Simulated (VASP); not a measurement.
# GePt: molecular dynamics, part 3 of 3

How do the atoms of GePt move at these temperatures? The start is a cell from a database of measured crystal structures.

VASP 6.6.1; LDA; plane waves and PAW (Pt, Ge).

So far. Step 2 (Relax the host): The run ended after 9 ionic steps, 0.011 eV below its first step, once forces and stress met EDIFFG = -0.02.

## (3) Molecular dynamics (continued)

OUTCAR, selected parts (step 3):

```text
 Found      8 irreducible k-points:

   k-points           NKPTS =      8   k-points in BZ     NKDIM =      8   number of bands    NBANDS=    136

   dimension x,y,z NGX =    36 NGY =   36 NGZ =   36
   dimension x,y,z NGXF=    72 NGYF=   72 NGZF=   72

   ENCUT  =  220.0 eV  16.17 Ry    4.02 a.u.  11.02 11.02 11.02*2*pi/ulx,y,z

   NELECT =     224.0000    total number of electrons

 E-fermi :   9.0770

 k-point     1 :       0.0000    0.0000    0.0000
  band No.  band energies     occupation
    ...
    107       7.8431      1.99930
    108       7.9796      1.99831
    109       8.0608      1.99715
    110       8.2105      1.99253
    111       9.1614      0.73445
    112       9.3363      0.31625
    113       9.4390      0.17668
    114       9.5357      0.09877
    115       9.6786      0.04050
    116       9.7057      0.03413
    ...

 k-point     2 :       0.5000    0.0000    0.0000
  band No.  band energies     occupation
    ...
    110       8.6115      1.90525
    111       8.6969      1.84115
    112       8.8135      1.69074
    113       8.9315      1.43743
    114       9.0455      1.10104
    115       9.3269      0.33285
    116       9.4625      0.15375
    117       9.5939      0.06892
    118       9.6723      0.04215
    119      10.2616      0.00096
    ...

  Total        7.0009073     11.4803078      9.8835640     -0.9096660      1.0338237     -0.6402629
  in kB       22.0123306     36.0965114     31.0760118     -2.8601820      3.2505600     -2.0131218
  external PRESSURE =      29.7282846 kB  Pullay stress =       0.0000000 kB

  energy-cutoff  :      220.00
  volume of cell :      509.56
      direct lattice vectors                 reciprocal lattice vectors
    -5.702688276  3.674027845  6.080185339     0.000000000  0.136090422  0.082234335
     5.702688276 -3.674027845  6.080185339     0.087677947  0.000000000  0.082234335
     5.702688276  3.674027845 -6.080185339     0.087677947  0.136090422  0.000000000

 POSITION                                       TOTAL-FORCE (eV/Angst)
 -----------------------------------------------------------------------------------
      5.69495      2.68783      4.98623        -0.937917      0.499422      0.604371
      5.70022      2.96072     -1.17395        -0.049239     -0.492423     -0.285013
      5.76486     -1.05010      5.02582        -1.917988      1.800617     -0.366157
      0.12596      2.84946      4.59008         0.190010     -0.438860      1.460137
      2.89078      0.88176      1.98691        -0.722571     -1.341440     -1.392796
      2.74982      0.90207      7.90189        -0.098137      1.042211      1.256885
      2.88667      4.53799      1.64889        -1.124568      0.202758      2.263347
      8.61418      1.01840      2.00742        -1.567550      0.286876     -0.022892
      2.93845      2.77439      4.20498        -1.036144     -0.038058     -0.102720
      2.78966      2.77458     -1.87580         0.474466     -0.617011     -0.158593
      2.91821     -0.94476      4.21770        -1.119167     -0.544652     -0.173637
     -2.58946      2.65122      4.40330        -1.553455      1.840285     -1.927497
     -0.17258      0.98767      1.25332         0.799798     -0.724860     -1.893231
     -0.11373      0.93773      7.37543         0.959078     -0.714299     -1.007980
      0.00905      4.55221      1.01184         0.109514      0.693312      0.454045
      5.91321      0.84812      1.25330        -0.690947      0.282015      0.189296
      4.38505      2.62372      2.30113         1.946606      0.945665      0.440878
      4.43439      2.77878     -3.70676         0.814796     -1.035509      0.531087
      4.66669     -1.02657      2.60299        -0.121807      1.619612     -0.076313
     -1.15052      2.93153      2.31648        -0.116385     -0.299912      1.119749
      3.84991      0.87793      5.42658         0.523318      0.306020      1.114974
      4.17482      0.85597     -0.46043        -0.871324      0.698222     -0.577251
      9.31185      0.88578     -0.39890         1.147868      0.455087     -0.205241
      3.86403      4.55598     -0.51004         1.408892     -1.465176     -0.421884
      1.83709      2.68504      0.40522         0.753976     -0.585658      1.590989
      1.72724      2.74735      6.60101        -0.186858     -0.251281     -0.122573
     -3.90755      2.73768      6.58813        -0.068958      0.848746      0.169163
      1.65688     -0.76598      6.69333        -0.220892     -1.462796     -0.716803
      0.99134      0.95624      3.36749        -0.223470     -0.346114      1.211588
      0.71574      0.86271      9.80611         2.189798     -0.824315     -1.802907
      1.04167      4.70655      3.48230         0.360917      0.935883     -0.721975
      6.68295      1.04116      3.65429         0.930325     -1.275471     -0.432308
 -----------------------------------------------------------------------------------
    total drift:                               -0.018017     -0.001103     -0.001263

  FREE ENERGIE OF THE ION-ELECTRON SYSTEM (eV)
  ---------------------------------------------------
  free  energy   TOTEN  =      -215.0080723057 eV

  energy  without entropy=     -214.0670945345  energy(sigma->0) =     -214.53758342

[... 7 further parts left out ...]
```

Rows from the run:

```tsv
time (fs)	T (K)	potential (meV/atom)	conserved (meV/atom)
2.0	1800	0.0	0.00
22.0	1234	70.9	0.05
42.0	605	149.7	0.12
62.0	765	129.6	0.02
82.0	827	121.8	0.01
102.0	663	142.4	0.05
122.0	673	141.1	0.04
142.0	739	132.8	0.01
160.0	690	139.0	0.04
180.0	834	121.0	0.02
200.0	1115	85.7	-0.03
220.0	1113	86.0	0.02
240.0	1084	89.6	-0.02
260.0	917	110.6	-0.01
280.0	710	136.5	0.01
300.0	807	124.4	-0.02
```

Mean square displacement at the end: Pt 0.039 Å², Ge 0.051 Å².

Positions (Å) and forces (eV/Å) at 300.0 fs:

```xyz
32
Lattice="-5.703 3.674 6.080 5.703 -3.674 6.080 5.703 3.674 -6.080" Properties=species:S:1:pos:R:3:forces:R:3 pbc="T T T"
Pt    5.695    2.688    4.986   -0.938    0.499    0.604
Pt    5.700    2.961   -1.174   -0.049   -0.492   -0.285
Pt    5.765   -1.050    5.026   -1.918    1.801   -0.366
Pt    0.126    2.849    4.590    0.190   -0.439    1.460
Pt    2.891    0.882    1.987   -0.723   -1.341   -1.393
Pt    2.750    0.902    7.902   -0.098    1.042    1.257
Pt    2.887    4.538    1.649   -1.125    0.203    2.263
Pt    8.614    1.018    2.007   -1.568    0.287   -0.023
Pt    2.938    2.774    4.205   -1.036   -0.038   -0.103
Pt    2.790    2.775   -1.876    0.474   -0.617   -0.159
Pt    2.918   -0.945    4.218   -1.119   -0.545   -0.174
Pt   -2.589    2.651    4.403   -1.553    1.840   -1.927
Pt   -0.173    0.988    1.253    0.800   -0.725   -1.893
Pt   -0.114    0.938    7.375    0.959   -0.714   -1.008
Pt    0.009    4.552    1.012    0.110    0.693    0.454
Pt    5.913    0.848    1.253   -0.691    0.282    0.189
Ge    4.385    2.624    2.301    1.947    0.946    0.441
Ge    4.434    2.779   -3.707    0.815   -1.036    0.531
Ge    4.667   -1.027    2.603   -0.122    1.620   -0.076
Ge   -1.151    2.932    2.316   -0.116   -0.300    1.120
Ge    3.850    0.878    5.427    0.523    0.306    1.115
Ge    4.175    0.856   -0.460   -0.871    0.698   -0.577
Ge    9.312    0.886   -0.399    1.148    0.455   -0.205
Ge    3.864    4.556   -0.510    1.409   -1.465   -0.422
Ge    1.837    2.685    0.405    0.754   -0.586    1.591
Ge    1.727    2.747    6.601   -0.187   -0.251   -0.123
Ge   -3.908    2.738    6.588   -0.069    0.849    0.169
Ge    1.657   -0.766    6.693   -0.221   -1.463   -0.717
Ge    0.991    0.956    3.367   -0.223   -0.346    1.212
Ge    0.716    0.863    9.806    2.190   -0.824   -1.803
Ge    1.042    4.707    3.482    0.361    0.936   -0.722
Ge    6.683    1.041    3.654    0.930   -1.275   -0.432
```

Numbers from this step:

```yaml
electronic_cycles: 618
electrons: 224
mean_temperature_over_the_second_half: 913.9 K
mean_potential_energy_over_the_second_half: -6.732 eV/atom
drift_of_conserved_energy: -0.2358 meV/atom/ps
```

The pair distribution g(r) has structure finer than the step of the table below, so its rows give means over 0.25 Å, whole bins alone (the curve runs from 0.0429 to 5.96 Å). Peaks (Å: height): Pt-Pt 2.871: 3.19, 3.729: 0.881, 4.586: 3.11; Pt-Ge 2.443: 6.56, 4.414: 1.84; Ge-Ge 3.129: 1.54, 3.557: 3.60, 5.014: 1.52.

Second half of the stage. Pair distribution g(r) against r; means over each step:

```tsv
r (Å)	Pt-Pt	Pt-Ge	Ge-Ge
1.75	0	0	0
2.00	0	0.00560	0
2.25	0	1.01	0
2.50	0.0588	5.50	0.0221
2.75	1.52	2.33	0.437
3.00	2.41	0.391	1.34
3.25	0.656	0.0434	1.21
3.50	0.609	0.0838	2.96
3.75	0.800	0.383	2.17
4.00	0.591	0.470	0.889
4.25	1.26	1.34	0.527
4.50	2.69	1.69	0.172
4.75	2.05	0.819	0.445
5.00	0.410	0.838	1.25
5.25	0.0457	1.25	0.663
5.50	0.198	1.05	0.461
5.75	0.565	1.43	0.899
```

Beyond half the shortest lattice vector, 3.7 Å, g(r) counts periodic images.

From every step, with the plain mean of all displacements taken off; figures from the saved frames alone differ a little. Table of mean square displacement by time:

```tsv
time (fs)	Pt (Å²)	Ge (Å²)
10	0.0023	0.0054
20	0.0088	0.0186
30	0.0184	0.0325
40	0.0296	0.0404
50	0.0409	0.0402
60	0.0516	0.0356
70	0.0606	0.0318
80	0.0673	0.0327
90	0.0713	0.0388
100	0.0728	0.0479
110	0.0721	0.0571
120	0.0701	0.064
130	0.0674	0.0682
140	0.0645	0.0701
150	0.0613	0.0698
160	0.0576	0.0667
170	0.0532	0.0605
180	0.048	0.0519
190	0.0426	0.0431
200	0.0375	0.0365
210	0.0333	0.0334
220	0.0303	0.0336
230	0.0286	0.0358
240	0.0286	0.0394
250	0.0301	0.0438
260	0.033	0.0481
270	0.0363	0.0509
280	0.0392	0.0514
290	0.0409	0.0496
```

## (4) What came out

```yaml
stage_1_nve_from_1800_k: mean temperature over the second half 914 K
```

**Reading.** Over the second half of the last stage the temperature averages 914 K (no thermostat; its first frame stands at 1800 K). The stage lasts 298 fs, and over its second half the mean square displacements average 0.039 Å² for Pt and 0.047 Å² for Ge. In the last stage all atoms vibrate about fixed places. The run is short and the cell small, so averages carry sampling noise and a crystal can overheat past its melting point. Pair distances beyond half the cell's width count periodic images.

Measured cost of the runs behind these results (VASP, LDA, GePt), all on 4 MPI ranks of Intel Xeon Platinum 8488C (Sapphire Rapids), shared host:

| run | atoms | k-mesh | cutoff | wall time |
| --- | --- | --- | --- | --- |
| cell relaxation | 8 | 4×5×3 | 350 eV | 73 s |
| dynamics of 150 steps | 32 | 2×2×2 | 220 eV | 54 min |

[Lines on the potential files, build, host, timing and source positions are cut from VASP's logs without a mark.]

[Logs are printed without paths, hosts, clocks, repeated set-up lines and the standing remarks that a program may print on its own settings, such as how far it seeks lower states.]

[Hosts, paths, dates, database ids (printed as entryN), source tags and the programs' standing remarks are cut or masked in the printed files.]

[Runs that stopped without an error message from VASP are left out.]
